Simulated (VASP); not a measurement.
Write the native input for VASP 6.6.1 that does the following.

```
Task                   : electric field gradients
Functional             : r2SCAN
Potentials or basis    : VASP PAW PBE potentials, release 64 (Y_sv, Tl_d)
Cutoff                 : 520 eV
k mesh                 : 11 × 11 × 11
Occupations            : fermi-dirac, width 0.08 eV
Spin                   : no spin polarisation
Dipole correction      : no
Further INCAR settings : ALGO = Normal; EDIFF = 1e-08; NBANDS = 19
```

Crystal: YTl.

```xyz
2
Lattice="3.7394 0.0000 0.0000 0.0000 3.7394 0.0000 0.0000 0.0000 3.7394" Properties=species:S:1:pos:R:3 pbc="T T T"
Y     1.8697    1.8697    1.8697
Tl    0.0000    0.0000    0.0000
```

The cell comes from a database or a generator and needn't be the stable form of this composition.

The cell isn't the ideal one: volume scaled by 0.97, PAW files.

These files were run (other wordings do the same):

POSCAR

```
YTl
1.0
    3.7394429136      0.0000000000      0.0000000000
    0.0000000000      3.7394429136      0.0000000000
    0.0000000000      0.0000000000      3.7394429136
Y Tl
1 1
Direct
    0.5000000000      0.5000000000      0.5000000000
    0.0000000000      0.0000000000      0.0000000000
```

INCAR.step1

```
SYSTEM = YTl
PREC = Accurate
ENCUT = 520
ISMEAR = -1
SIGMA = 0.08
LREAL = .False.
LASPH = .True.
NELM = 100
NBANDS = 19
GGA = PE
ALGO = Normal
EDIFF = 1E-4
LWAVE = .True.
LCHARG = .False.
```

INCAR.step2

```
SYSTEM = YTl
PREC = Accurate
ENCUT = 520
EDIFF = 1E-8
ISMEAR = -1
SIGMA = 0.08
LREAL = .False.
LASPH = .True.
NELM = 100
ALGO = Normal
ISIF = 2
LWAVE = .False.
LCHARG = .False.
METAGGA = R2SCAN
LMIXTAU = .True.
LEFG = .True.
NBANDS = 19
ISTART = 1
```

KPOINTS

```
regular mesh
0
Gamma
  11 11 11
  0 0 0
```

Potentials or basis: VASP PAW PBE potentials, release 64 (Y_sv, Tl_d).

Command:

```console
$ cat potpaw_PBE.64/Y_sv/POTCAR potpaw_PBE.64/Tl_d/POTCAR > POTCAR
$ cp INCAR.step1 INCAR
$ mpirun -np 1 vasp_std > vasp.out
$ cp INCAR.step2 INCAR
$ mpirun -np 1 vasp_std > vasp.out
```

It gave:

The pressure is 2.1 GPa and the band gap on the k mesh is none (metal or under the smearing width).

Caveat: the PAW data sets were made with another functional, which shifts forces and pressure a little.

Wall time 100 s on 1 thread of Intel(R) Xeon(R) Platinum 8559C (Emerald Rapids), on a shared host, peak memory 0.22 GiB.
